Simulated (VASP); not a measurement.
# PbI2 in VASP: single point with PBEsol

Aim: the single point of PbI2 with PBEsol.

Everything below comes from runs of VASP 6.6.1. Logs are shortened: lines on timing, memory, paths and dates and some standing lists are left out, and cuts for length are marked.

## (1) The cell of the first run

The cell holds a slab with vacuum, 6 atoms: a = 4.441 Å, b = 4.441 Å, c = 25.675 Å, α = 90.00°, β = 90.00°, γ = 120.00°.

## (2) Single point, PBEsol, non-collinear spin, zero start, spin-orbit coupling

INCAR reads:

```
SYSTEM = PbI2
PREC = Accurate
ENCUT = 520
EDIFF = 1E-7
ISMEAR = -1
SIGMA = 0.02
LREAL = .False.
LASPH = .True.
NELM = 150
ALGO = Normal
ISIF = 2
LWAVE = .False.
LCHARG = .True.
MAGMOM = 0 0 0 0 0 0 0 0 0 0 0 0 0 0 0 0 0 0
LORBIT = 11
LSORBIT = .True.
GGA_COMPAT = .False.
LORBMOM = .True.
GGA = PS
LVHAR = .True.
NBANDS = 72
```

KPOINTS reads:

```
Automatic mesh
0
Gamma
  6 6 1
  0 0 0
```

POSCAR reads:

```
PbI2
1.0
    4.4410408264      0.0000000000      0.0000000000
   -2.2205204132      3.8460541749      0.0000000000
    0.0000000000      0.0000000000     25.6748100000
I Pb
4 2
Direct
    0.3333333333      0.6666666667      0.7056586523
    0.6666666667      0.3333333333      0.5579584282
    0.3333333333      0.6666666667      0.4420415718
    0.6666666667      0.3333333333      0.2943413477
    0.0000000000      0.0000000000      0.6316781256
    0.0000000000      0.0000000000      0.3683218744
```

Potentials or basis: VASP PAW PBE potentials, release 64 (I, Pb_d).

On the command line:

```
> cat potpaw_PBE.64/I/POTCAR potpaw_PBE.64/Pb_d/POTCAR > POTCAR
> mpirun -np 1 vasp_ncl > vasp.out
```

OUTCAR:

```text
SYSTEM = PbI2
   PREC = Accurate
   ENCUT = 520
   EDIFF = 1E-7
   ISMEAR = -1
   LREAL = .False.
   LASPH = .True.
   NELM = 150
   ISIF = 2
   LORBIT = 11
   LSORBIT = .True.
   GGA = PS

 ion  position               nearest neighbor table
   1  0.333  0.667  0.706-   5 3.19   5 3.19   5 3.19
   2  0.667  0.333  0.558-   5 3.19   5 3.19   5 3.19
   3  0.333  0.667  0.442-   6 3.19   6 3.19   6 3.19
   4  0.667  0.333  0.294-   6 3.19   6 3.19   6 3.19
   5  0.000  0.000  0.632-   2 3.19   2 3.19   2 3.19   1 3.19   1 3.19   1 3.19
   6  0.000  0.000  0.368-   3 3.19   3 3.19   3 3.19   4 3.19   4 3.19   4 3.19

  LATTYP: Found a hexagonal cell.
 ALAT       =     4.4410408264
 C/A-ratio  =     5.7812596199

  Lattice vectors:

 A1 = (   4.4410408264,   0.0000000000,   0.0000000000)
 A2 = (  -2.2205204132,   3.8460541749,   0.0000000000)
 A3 = (   0.0000000000,   0.0000000000,  25.6748100000)

Analysis of symmetry for initial positions (statically):
=====================================================================
 Subroutine PRICEL returns:
 Original cell was already a primitive cell.

 Routine SETGRP: Setting up the symmetry group for a
 hexagonal supercell.

 Subroutine GETGRP returns: Found 12 space group operations
 (whereof 12 operations were pure point group operations)
 out of a pool of 24 trial point group operations.

The static configuration has the point symmetry D_3d.

Analysis of symmetry for dynamics (positions and initial velocities):
=====================================================================
 Subroutine PRICEL returns:
 Original cell was already a primitive cell.

 Routine SETGRP: Setting up the symmetry group for a
 hexagonal supercell.

 Subroutine GETGRP returns: Found 12 space group operations
 (whereof 12 operations were pure point group operations)
 out of a pool of 24 trial point group operations.

The dynamic configuration has the point symmetry D_3d.

Analysis of structural, dynamic, and magnetic symmetry:
=====================================================================
 Subroutine PRICEL returns:
 Original cell was already a primitive cell.

 Routine SETGRP: Setting up the symmetry group for a
 hexagonal supercell.

 Subroutine GETGRP returns: Found 12 space group operations
 (whereof 12 operations were pure point group operations)
 out of a pool of 24 trial point group operations.

The overall configuration has the point symmetry D_3d.

 Subroutine INISYM returns: Found 12 space group operations
 (whereof 12 operations are pure point group operations),
 and found     1 'primitive' translations

----------------------------------------------------------------------------------------

[... 683 lines left out ...]
  4        -0.000   0.000  -0.000
  5         0.000  -0.000  -0.000
  6         0.000  -0.000  -0.000
 ----------------------------------------
           -0.000   0.000  -0.000

 orbital moment (y)

 # of ion     p       d       tot
 ----------------------------------------
  1         0.000   0.000   0.000
  2         0.000  -0.000   0.000
  3         0.000  -0.000   0.000
  4         0.000   0.000   0.000
  5         0.000   0.000   0.000
  6        -0.000   0.000   0.000
 ----------------------------------------
            0.000  -0.000   0.000

 orbital moment (z)

 # of ion     p       d       tot
 ----------------------------------------
  1         0.000   0.000   0.000
  2         0.000   0.000   0.000
  3         0.000  -0.000  -0.000
  4         0.000   0.000   0.000
  5         0.000  -0.000  -0.000
  6        -0.000  -0.000  -0.000
 ----------------------------------------
           -0.000  -0.000  -0.000

 Spin-Orbit-Coupling matrix elements

 Ion:    1  E_soc:     -0.2822547
 l=   1
     0.0000000    -0.0471777    -0.0468111
    -0.0471777     0.0000000    -0.0471777
    -0.0468111    -0.0471777     0.0000000
 l=   2
     0.0000000     0.0000017     0.0000000     0.0000017     0.0000044
     0.0000017     0.0000000     0.0000099     0.0000081     0.0000017
     0.0000000     0.0000099     0.0000000     0.0000099     0.0000000
     0.0000017     0.0000081     0.0000099     0.0000000     0.0000017
     0.0000044     0.0000017     0.0000000     0.0000017     0.0000000
 l=   3
     0.0000000     0.0000000     0.0000000     0.0000000     0.0000000     0.0000000     0.0000000
     0.0000000     0.0000000     0.0000000     0.0000000     0.0000000     0.0000000     0.0000000
     0.0000000     0.0000000     0.0000000     0.0000000     0.0000000     0.0000000     0.0000000
     0.0000000     0.0000000     0.0000000     0.0000000     0.0000000     0.0000000     0.0000000
[... 89 lines left out ...]
 l=   2
     0.0000000    -0.0135613     0.0000000    -0.0135613    -0.0540728
    -0.0135613     0.0000000    -0.0404833    -0.0136115    -0.0135613
     0.0000000    -0.0404833     0.0000000    -0.0404833     0.0000000
    -0.0135613    -0.0136115    -0.0404833     0.0000000    -0.0135613
    -0.0540728    -0.0135613     0.0000000    -0.0135613     0.0000000
 l=   3
     0.0000000     0.0000000     0.0000000     0.0000000     0.0000000     0.0000000     0.0000000
     0.0000000     0.0000000     0.0000000     0.0000000     0.0000000     0.0000000     0.0000000
     0.0000000     0.0000000     0.0000000     0.0000000     0.0000000     0.0000000     0.0000000
     0.0000000     0.0000000     0.0000000     0.0000000     0.0000000     0.0000000     0.0000000
     0.0000000     0.0000000     0.0000000     0.0000000     0.0000000     0.0000000     0.0000000
     0.0000000     0.0000000     0.0000000     0.0000000     0.0000000     0.0000000     0.0000000
     0.0000000     0.0000000     0.0000000     0.0000000     0.0000000     0.0000000     0.0000000

 total charge

# of ion       s       p       d       tot
------------------------------------------
    1        1.513   2.753   0.012   4.278
    2        1.517   2.744   0.015   4.276
    3        1.517   2.744   0.015   4.276
    4        1.513   2.753   0.012   4.278
    5        1.483   0.538   9.840  11.861
    6        1.483   0.538   9.840  11.861
--------------------------------------------------
tot          9.028  12.069  19.732  40.829

 magnetization (x)

# of ion       s       p       d       tot
------------------------------------------
    1        0.000   0.000   0.000   0.000
    2        0.000   0.000   0.000   0.000
    3        0.000   0.000  -0.000  -0.000
    4        0.000   0.000   0.000   0.000
    5       -0.000   0.000   0.000   0.000
    6       -0.000   0.000   0.000  -0.000
--------------------------------------------------
tot         -0.000   0.000   0.000   0.000

 magnetization (y)

# of ion       s       p       d       tot
------------------------------------------
    1        0.000   0.000   0.000   0.000
    2       -0.000  -0.000   0.000  -0.000
    3       -0.000  -0.000   0.000  -0.000
    4        0.000   0.000   0.000   0.000
    5       -0.000   0.000   0.000   0.000
    6        0.000  -0.000   0.000  -0.000
--------------------------------------------------
tot          0.000   0.000   0.000   0.000

 magnetization (z)

# of ion       s       p       d       tot
------------------------------------------
    1        0.000   0.000   0.000   0.000
    2        0.000   0.000   0.000   0.000
    3        0.000   0.000   0.000   0.000
    4        0.000   0.000   0.000   0.000
    5        0.000   0.000   0.000   0.000
    6        0.000   0.000   0.000   0.000
--------------------------------------------------
tot          0.000   0.000   0.000   0.000
```

It took 36 min on 1 thread of Intel Xeon 8259CL, shared host; peak memory 1.6 GiB.

What came out:

```
Free energy                                           : -19.9359 eV
Largest force                                         : 0.091 eV/Å
Net moment                                            : 0.00 μB per cell
Valence electrons inside the program's atomic spheres : I 4.28; Pb 11.86
```

Forces in eV/Å, atoms in the order of the input:
```
I    0.000  0.000  0.091
I    0.000  0.000 -0.014
I    0.000  0.000  0.014
I    0.000  0.000 -0.091
Pb   0.000  0.000  0.057
Pb   0.000  0.000 -0.057
```

Moments on the atoms (μB; x, y, z):
```
I   0.00 0.00 0.00
I   0.00 0.00 0.00
I   0.00 0.00 0.00
I   0.00 0.00 0.00
Pb  0.00 0.00 0.00
Pb  0.00 0.00 0.00
```

Caveat: the PAW data sets were made with another functional, which shifts forces and pressure a little.
